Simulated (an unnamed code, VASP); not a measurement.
# Ti4HS8Cl: VASP beside the unnamed code

Wanted: the spread between two codes on one cell, functional and k mesh. The structure shown is the end of the VASP relaxation below.

Main program and level: unnamed code; plane waves, with VASP 6.6.1 beside it; single point at revPBE with D3(BJ).

### Step 1. Starting point

The cell holds 14 atoms: 8 S, 4 Ti, 1 Cl and 1 H. Cell: a = 6.824 Å, b = 6.824 Å, c = 22.060 Å, α = 90.0°, β = 90.0°, γ = 120.0°. It derives from TiS2. HCl (tilted) over a hollow site of the (0 0 1) slab of TiS2, cut from the database cell (so at first; earlier steps may have moved the atoms). Vacuum lies along c.

As a file:

```
S Ti Cl H
1.0
     6.82400    0.00000    0.00000
    -3.41200    5.90976    0.00000
     0.00000    0.00000   22.05990
S Ti Cl H
8 4 1 1
Direct
  0.33333 0.16667 0.36673
  0.33333 0.66667 0.36673
  0.83333 0.16667 0.36673
  0.83333 0.66667 0.36673
  0.17012 0.33759 0.49604
  0.16216 0.83203 0.49589
  0.66675 0.32873 0.49546
  0.66623 0.83322 0.49491
  0.99980 0.98387 0.43111
  0.99904 0.49978 0.43149
  0.51531 0.01437 0.43058
  0.48424 0.49989 0.43117
  0.78964 0.60548 0.63665
  0.94867 0.79324 0.65854
```

### Step 2. VASP: relaxation, revPBE with D3(BJ)

This run makes the geometry at which the two programs are then compared.

Lines of VASP's logs that name or quote its potential files are left out.

Input file INCAR:

```
SYSTEM = Ti4HS8Cl
PREC = Normal
ENCUT = 300
EDIFF = 1E-05
NELM = 120
ISMEAR = 0
SIGMA = 0.05
LREAL = Auto
ALGO = Fast
GGA = RE
IVDW = 12
LORBIT = 11
LWAVE = .FALSE.
LCHARG = .FALSE.
NCORE = 4
IBRION = 2
NSW = 60
ISIF = 2
EDIFFG = -0.03
POTIM = 0.4
IDIPOL = 3
LDIPOL = .TRUE.
DIPOL = 0.5 0.5 0.456
ISYM = 0
```

Input file POSCAR:

```
Ti4HS8Cl
1.0
    6.8240011452      0.0000000000      0.0000000000
   -3.4120005726      5.9097583472      0.0000000000
    0.0000000000      0.0000000000     22.0599000000
S Ti Cl H
8 4 1 1
Selective dynamics
Direct
    0.3333333300      0.1666666700      0.3667287700  F F F
    0.3333333300      0.6666666700      0.3667287700  F F F
    0.8333333300      0.1666666700      0.3667287700  F F F
    0.8333333300      0.6666666700      0.3667287700  F F F
    0.1666666700      0.3333333300      0.4958091400  T T T
    0.1666666700      0.8333333300      0.4958091400  T T T
    0.6666666700      0.3333333300      0.4958091400  T T T
    0.6666666700      0.8333333300      0.4958091400  T T T
    0.0000000000      0.0000000000      0.4312689500  T T T
    0.0000000000      0.5000000000      0.4312689500  T T T
    0.5000000000      0.0000000000      0.4312689500  T T T
    0.5000000000      0.5000000000      0.4312689500  T T T
    0.8333333300      0.6666666700      0.5783117800  T T T
    0.8955947600      0.7272418600      0.6332712300  T T T
```

Input file KPOINTS:

```
Automatic mesh
0
Gamma
3 3 1
0 0 0
```

The projector-augmented-wave data sets are S, Ti, Cl and H (PBE family, release 64).

Run with:

```
$ mpirun -np 4 vasp_std
```

Numbers of over 12 decimals in the logs are rounded to 6 here.

Output:

```text
[banner, memory and clock lines left out]
running    4 mpi-ranks, on    1 nodes
 distrk:  each k-point on    4 cores,    1 groups
 distr:  one band on    4 cores,    1 groups

 POSCAR found type information on POSCAR S TiClH
 POSCAR found :  4 types and      14 ions
|                                                                             |
|               ----> ADVICE to this user running VASP <----                  |
|                                                                             |
|     You enforced a specific xc type in the INCAR file but a different       |
|     [... a line on the potential file left out ...]
|     I HOPE YOU KNOW WHAT YOU ARE DOING!                                     |
|                                                                             |

 LDA part: xc-table for (Slater+PW92), standard interpolation
 POSCAR, INCAR and KPOINTS ok, starting setup
 FFT: planning ... GRIDC
 FFT: planning ... GRID_SOFT
 FFT: planning ... GRID
 WAVECAR not read
 entering main loop
       N       E                     dE             d eps       ncg     rms          rms(c)
DAV:   1     0.546275882661E+03    0.54628E+03   -0.18216E+04   448   0.789E+02
DAV:   2     0.225097996214E+02   -0.52377E+03   -0.51592E+03   636   0.231E+02
DAV:   3    -0.905658591367E+02   -0.11308E+03   -0.11065E+03   544   0.112E+02
DAV:   4    -0.957930661560E+02   -0.52272E+01   -0.52128E+01   500   0.297E+01
DAV:   5    -0.959725948908E+02   -0.17953E+00   -0.17945E+00   656   0.567E+00    0.377E+01
RMM:   6    -0.828658596087E+02    0.13107E+02   -0.12298E+02   482   0.448E+01    0.145E+01
RMM:   7    -0.807466006249E+02    0.21193E+01   -0.30729E+01   440   0.303E+01    0.169E+01
RMM:   8    -0.799376056765E+02    0.80899E+00   -0.12725E+01   447   0.176E+01    0.604E+00
RMM:   9    -0.799568605588E+02   -0.19255E-01   -0.26872E+00   491   0.617E+00    0.171E+00
RMM:  10    -0.799030618742E+02    0.53799E-01   -0.47788E-01   464   0.251E+00    0.150E+00
RMM:  11    -0.798817603267E+02    0.21302E-01   -0.22392E-01   466   0.229E+00    0.757E-01
RMM:  12    -0.798774243886E+02    0.43359E-02   -0.78770E-02   459   0.123E+00    0.569E-01
RMM:  13    -0.798776409763E+02   -0.21659E-03   -0.23733E-02   503   0.570E-01    0.435E-01
RMM:  14    -0.798775372293E+02    0.10375E-03   -0.42157E-03   449   0.273E-01    0.357E-01
[...]
RMM:  21    -0.798774352988E+02   -0.20650E-03   -0.12178E-04   404   0.579E-02    0.165E-02
RMM:  22    -0.798776163677E+02   -0.18107E-03   -0.44568E-05   343   0.250E-02    0.152E-02
RMM:  23    -0.798776638549E+02   -0.47487E-04   -0.13367E-05   264   0.169E-02    0.787E-03
RMM:  24    -0.798778002926E+02   -0.13644E-03   -0.20413E-05   265   0.137E-02    0.929E-03
RMM:  25    -0.798778902891E+02   -0.89996E-04   -0.11304E-05   261   0.149E-02    0.292E-03
RMM:  26    -0.798779136960E+02   -0.23407E-04   -0.36752E-06   239   0.795E-03    0.370E-03
RMM:  27    -0.798779249191E+02   -0.11223E-04   -0.10265E-06   174   0.447E-03    0.247E-03
RMM:  28    -0.798779315348E+02   -0.66156E-05   -0.75413E-07   164   0.413E-03
   1 F= -.87092878E+02 E0= -.87086548E+02  d E =-.870929E+02
[...]
2 F= -.87405888E+02 E0= -.87400238E+02  d E =-.313010E+00
[...]
3 F= -.87422001E+02 E0= -.87416890E+02  d E =-.329123E+00
[...]
4 F= -.87591206E+02 E0= -.87587081E+02  d E =-.169205E+00
[...]
5 F= -.87774191E+02 E0= -.87771583E+02  d E =-.352190E+00
[...]
6 F= -.87830847E+02 E0= -.87828198E+02  d E =-.566558E-01
 ZBRENT: can't locate minimum, use default step
 trial-energy change:   -0.056656  1 .order   -0.056617   -0.060364   -0.052870
 step:   1.3801(harm=  2.7791)  dis= 0.10302  next Energy=   -88.017305 (dE=-0.243E+00)
 bond charge predicted
       N       E                     dE             d eps       ncg     rms          rms(c)
DAV:   1    -0.807233587447E+02   -0.86388E-01   -0.16042E+01   440   0.128E+01    0.248E+00
RMM:   2    -0.807727006111E+02   -0.49342E-01   -0.73064E-01   449   0.354E+00    0.893E-01
RMM:   3    -0.807862367214E+02   -0.13536E-01   -0.17714E-01   481   0.186E+00    0.107E+00
RMM:   4    -0.807863558217E+02   -0.11910E-03   -0.31383E-02   460   0.888E-01    0.938E-01
RMM:   5    -0.807841190675E+02    0.22368E-02   -0.20669E-02   459   0.611E-01    0.240E-01
RMM:   6    -0.807854304749E+02   -0.13114E-02   -0.10196E-02   477   0.379E-01    0.317E-01
RMM:   7    -0.807849844635E+02    0.44601E-03   -0.13549E-03   443   0.207E-01    0.278E-01
RMM:   8    -0.807843171366E+02    0.66733E-03   -0.21876E-03   476   0.146E-01    0.132E-01
RMM:   9    -0.807843241162E+02   -0.69797E-05   -0.12439E-03   492   0.110E-01    0.337E-02
RMM:  10    -0.807843606799E+02   -0.36564E-04   -0.17631E-04   431   0.665E-02    0.202E-02
RMM:  11    -0.807843713031E+02   -0.10623E-04   -0.43913E-05   344   0.347E-02    0.105E-02
RMM:  12    -0.807843805397E+02   -0.92366E-05   -0.14759E-05   261   0.191E-02
   7 F= -.87956960E+02 E0= -.87954270E+02  d E =-.182768E+00
 curvature:  -1.64 expect dE=-0.112E+00 dE for cont linesearch -0.449E-01
 ZBRENT: increasing intervall
 opt :   3.4502  next Energy=   -88.020176 (dE=-0.246E+00)
 bond charge predicted
       N       E                     dE             d eps       ncg     rms          rms(c)
DAV:   1    -0.806235988540E+02    0.16077E+00   -0.64652E+01   440   0.256E+01    0.672E+00
RMM:   2    -0.808440999478E+02   -0.22050E+00   -0.31556E+00   449   0.698E+00    0.178E+00
RMM:   3    -0.809125173163E+02   -0.68417E-01   -0.81574E-01   495   0.361E+00    0.298E+00
RMM:   4    -0.809082735597E+02    0.42438E-02   -0.93837E-02   453   0.157E+00    0.234E+00
[... the rest is left out ...]
```

From OUTCAR (step 2):

```text
ion  position               nearest neighbor table
   1  0.333  0.167  0.367-   9 2.43  12 2.43  11 2.43
   2  0.333  0.667  0.367-  10 2.43  11 2.43  12 2.43
   3  0.833  0.167  0.367-  11 2.43  10 2.43   9 2.43
   4  0.833  0.667  0.367-  12 2.43   9 2.43  10 2.43
   5  0.167  0.333  0.496-  12 2.43   9 2.43  10 2.43
   6  0.167  0.833  0.496-  11 2.43  10 2.43   9 2.43  13 2.68
   7  0.667  0.333  0.496-  10 2.43  11 2.43  12 2.43  13 2.68
   8  0.667  0.833  0.496-   9 2.43  12 2.43  11 2.43  13 2.68
   9  0.000  0.000  0.431-   1 2.43   4 2.43   3 2.43   8 2.43   5 2.43   6 2.43
  10  0.000  0.500  0.431-   2 2.43   3 2.43   4 2.43   7 2.43   6 2.43   5 2.43
  11  0.500  0.000  0.431-   3 2.43   2 2.43   1 2.43   6 2.43   7 2.43   8 2.43
  12  0.500  0.500  0.431-   4 2.43   1 2.43   2 2.43   5 2.43   8 2.43   7 2.43
  13  0.833  0.667  0.578-  14 1.28   8 2.68   6 2.68   7 2.68
  14  0.896  0.727  0.633-  13 1.28

 Found      5 irreducible k-points:

   k-points           NKPTS =      5   k-points in BZ     NKDIM =      5   number of bands    NBANDS=     44

   dimension x,y,z NGX =    30 NGY =   30 NGZ =   96
   dimension x,y,z NGXF=    60 NGYF=   60 NGZF=  192

   ENCUT  =  300.0 eV  22.05 Ry    4.70 a.u.   9.64  9.64 31.15*2*pi/ulx,y,z

   NELECT =      72.0000    total number of electrons

 k-points in reciprocal lattice and weights: Automatic mesh
   0.00000000  0.00000000  0.00000000       0.111
   0.33333333 -0.00000000  0.00000000       0.222
   0.00000000  0.33333333  0.00000000       0.222
  -0.33333333  0.33333333  0.00000000       0.222
   0.33333333  0.33333333  0.00000000       0.222

 Edisp (eV)   -6.90823

 dipolmoment           0.000000      0.000000     -0.087818 electrons x Angstroem

 average (electrostatic) potential at core
       1 -94.0562       2 -94.0873       3 -94.0926       4 -94.1014       5 -94.0938
       6 -94.0967       7 -94.0998       8 -94.0766       9 -33.6096      10 -33.6903
      11 -33.6008      12 -33.6068      13 -98.5989      14 -42.2140

 E-fermi :  -2.9533

 k-point     1 :       0.0000    0.0000    0.0000
  band No.  band energies     occupation
    ...
     32      -4.2808      2.00000
     33      -4.2502      2.00000
     34      -4.2003      2.00000
     35      -3.1114      1.99999
     36      -3.0973      1.99995
     37      -2.8107      0.00005
     38      -2.5703      0.00000
     39      -2.5537      0.00000
     40      -2.4144      0.00000
     41      -2.4102      0.00000
    ...

 k-point     2 :       0.3333   -0.0000    0.0000
  band No.  band energies     occupation
    ...
     32      -4.6429      2.00000
     33      -4.3032      2.00000
     34      -4.2388      2.00000
     35      -3.8030      2.00000
     36      -3.7646      2.00000
     37      -2.6366      0.00000
     38      -2.3120      0.00000
     39      -2.1548      0.00000
     40      -2.0709      0.00000
     41      -1.6789      0.00000
    ...

 k-point     3 :       0.0000    0.3333    0.0000
  band No.  band energies     occupation
    ...
     32      -4.6357      2.00000
     33      -4.3076      2.00000
     34      -4.2412      2.00000
     35      -3.8032      2.00000
     36      -3.7670      2.00000
     37      -2.6334      0.00000
     38      -2.3101      0.00000
     39      -2.1529      0.00000
     40      -2.0685      0.00000
     41      -1.6762      0.00000
    ...

 Edisp (eV)   -6.90795

  Total      -5.45401    -5.27104    -0.65758    -0.00765     0.16393     0.02974
  in kB      -9.82231    -9.49280    -1.18426    -0.01378     0.29523     0.05356
  external pressure =       -6.83 kB  Pullay stress =        0.00 kB

  energy-cutoff  :      300.00
  volume of cell :      889.64
      direct lattice vectors                 reciprocal lattice vectors
     6.824001145  0.000000000  0.000000000     0.146541593  0.084605828  0.000000000
    -3.412000573  5.909758347  0.000000000     0.000000000  0.169211657  0.000000000
     0.000000000  0.000000000 22.059900000     0.000000000  0.000000000  0.045331121

 POSITION                                       TOTAL-FORCE (eV/Angst)
 -----------------------------------------------------------------------------------
      1.70600      0.98496      8.09000        -0.030918     -0.000064      0.071242
     -0.00000      3.93984      8.09000         0.023040     -0.203964     -0.025805
      5.11800      0.98496      8.09000        -0.132220      0.070651     -0.038728
      3.41200      3.93984      8.09000         0.137065      0.101967     -0.008260
      0.00905      1.99507     10.94262        -0.008690     -0.007101      0.004524
     -1.73228      4.91707     10.93919        -0.007226      0.003149      0.003685
      3.42832      1.94269     10.92981         0.005024     -0.003894     -0.007061
      1.70345      4.92412     10.91762         0.006651      0.011099     -0.000794
      3.46564      5.81446      9.51024        -0.006308      0.007601      0.005026
      5.11216      2.95361      9.51872         0.010586     -0.002864     -0.005596
      3.46744      0.08490      9.49851        -0.002920      0.001982      0.005284
      1.59884      2.95422      9.51147        -0.001047     -0.000039     -0.004304
      3.32261      3.57825     14.04452         0.009997      0.011998      0.006295
      3.76721      4.68788     14.52742        -0.003036      0.009480     -0.005508
 -----------------------------------------------------------------------------------
    total drift:                               -0.002455     -0.001894     -0.029752

  FREE ENERGIE OF THE ION-ELECTRON SYSTEM (eV)
  ---------------------------------------------------
  free  energy   TOTEN  =       -88.4393150089 eV

  energy  without entropy=      -88.4393131658  energy(sigma->0) =      -88.43931409

 reached required accuracy - stopping structural energy minimisation

 vacuum level on the upper side and lower side of the slab         2.227         2.582

 total charge
# of ion       s       p       d       tot
------------------------------------------
    1        1.359   2.381   0.000   3.740
    2        1.360   2.382   0.000   3.741
    3        1.360   2.382   0.000   3.742
    4        1.360   2.381   0.000   3.741
    5        1.360   2.381   0.000   3.741
    6        1.360   2.381   0.000   3.741
    7        1.361   2.384   0.000   3.744
    8        1.360   2.383   0.000   3.742
    9        0.453   0.782   2.421   3.655
   10        0.447   0.788   2.398   3.634
   11        0.454   0.787   2.424   3.665
   12        0.453   0.783   2.421   3.657
   13        1.603   3.564   0.000   5.167
   14        0.550   0.046   0.000   0.596
--------------------------------------------------
tot         14.838  25.804   9.663  50.306

[... 2 further parts left out ...]
```

CONTCAR:

```
Ti4HS8Cl
   1.00000000000000
     6.8240011451999996    0.0000000000000000    0.0000000000000000
    -3.4120005725999998    5.9097583472000004    0.0000000000000000
     0.0000000000000000    0.0000000000000000   22.0598999999999990
  S               Ti              Cl              H
     8     4     1     1
Selective dynamics
Direct
     0.3333333300000021    0.1666666699999979    0.3667287700000017   F   F   F
     0.3333333300000021    0.6666666699999979    0.3667287700000017   F   F   F
     0.8333333300000021    0.1666666699999979    0.3667287700000017   F   F   F
     0.8333333300000021    0.6666666699999979    0.3667287700000017   F   F   F
     0.1701205659957602    0.3375889830826022    0.4960413802570463   T   T   T
     0.1621614986951397    0.8320263566800891    0.4958858590715569   T   T   T
     0.6667538541839190    0.3287253892646014    0.4954606061320808   T   T   T
     0.6662349126536986    0.8332185422470285    0.4949079837124823   T   T   T
     0.9997969894591738    0.9838742324085900    0.4311099497082462   T   T   T
     0.9990358399810551    0.4997845910216124    0.4314940485418423   T   T   T
     0.5153071992289332    0.0143667907894383    0.4305782783457457   T   T   T
     0.4842397628880605    0.4998878364034341    0.4311654628451650   T   T   T
     0.7896414163692095    0.6054814600790644    0.6366539073489578   T   T   T
     0.9486741070182689    0.7932435853000287    0.6585442788294351   T   T   T
```

This run has no spin polarisation, although Ti can carry a moment. The data set Ti keeps the semicore shell frozen, which is cheaper and a little less accurate.

(Continued in part 2 of 2.)

[Lines on the potential files, build, host, timing and source positions are cut from VASP's logs without a mark.]

[Logs are printed without paths, hosts, clocks, repeated set-up lines and the standing remarks that a program may print on its own settings, such as how far it seeks lower states.]

[Hosts, paths, dates, database ids (printed as entryN), source tags and the programs' standing remarks are cut or masked in the printed files.]
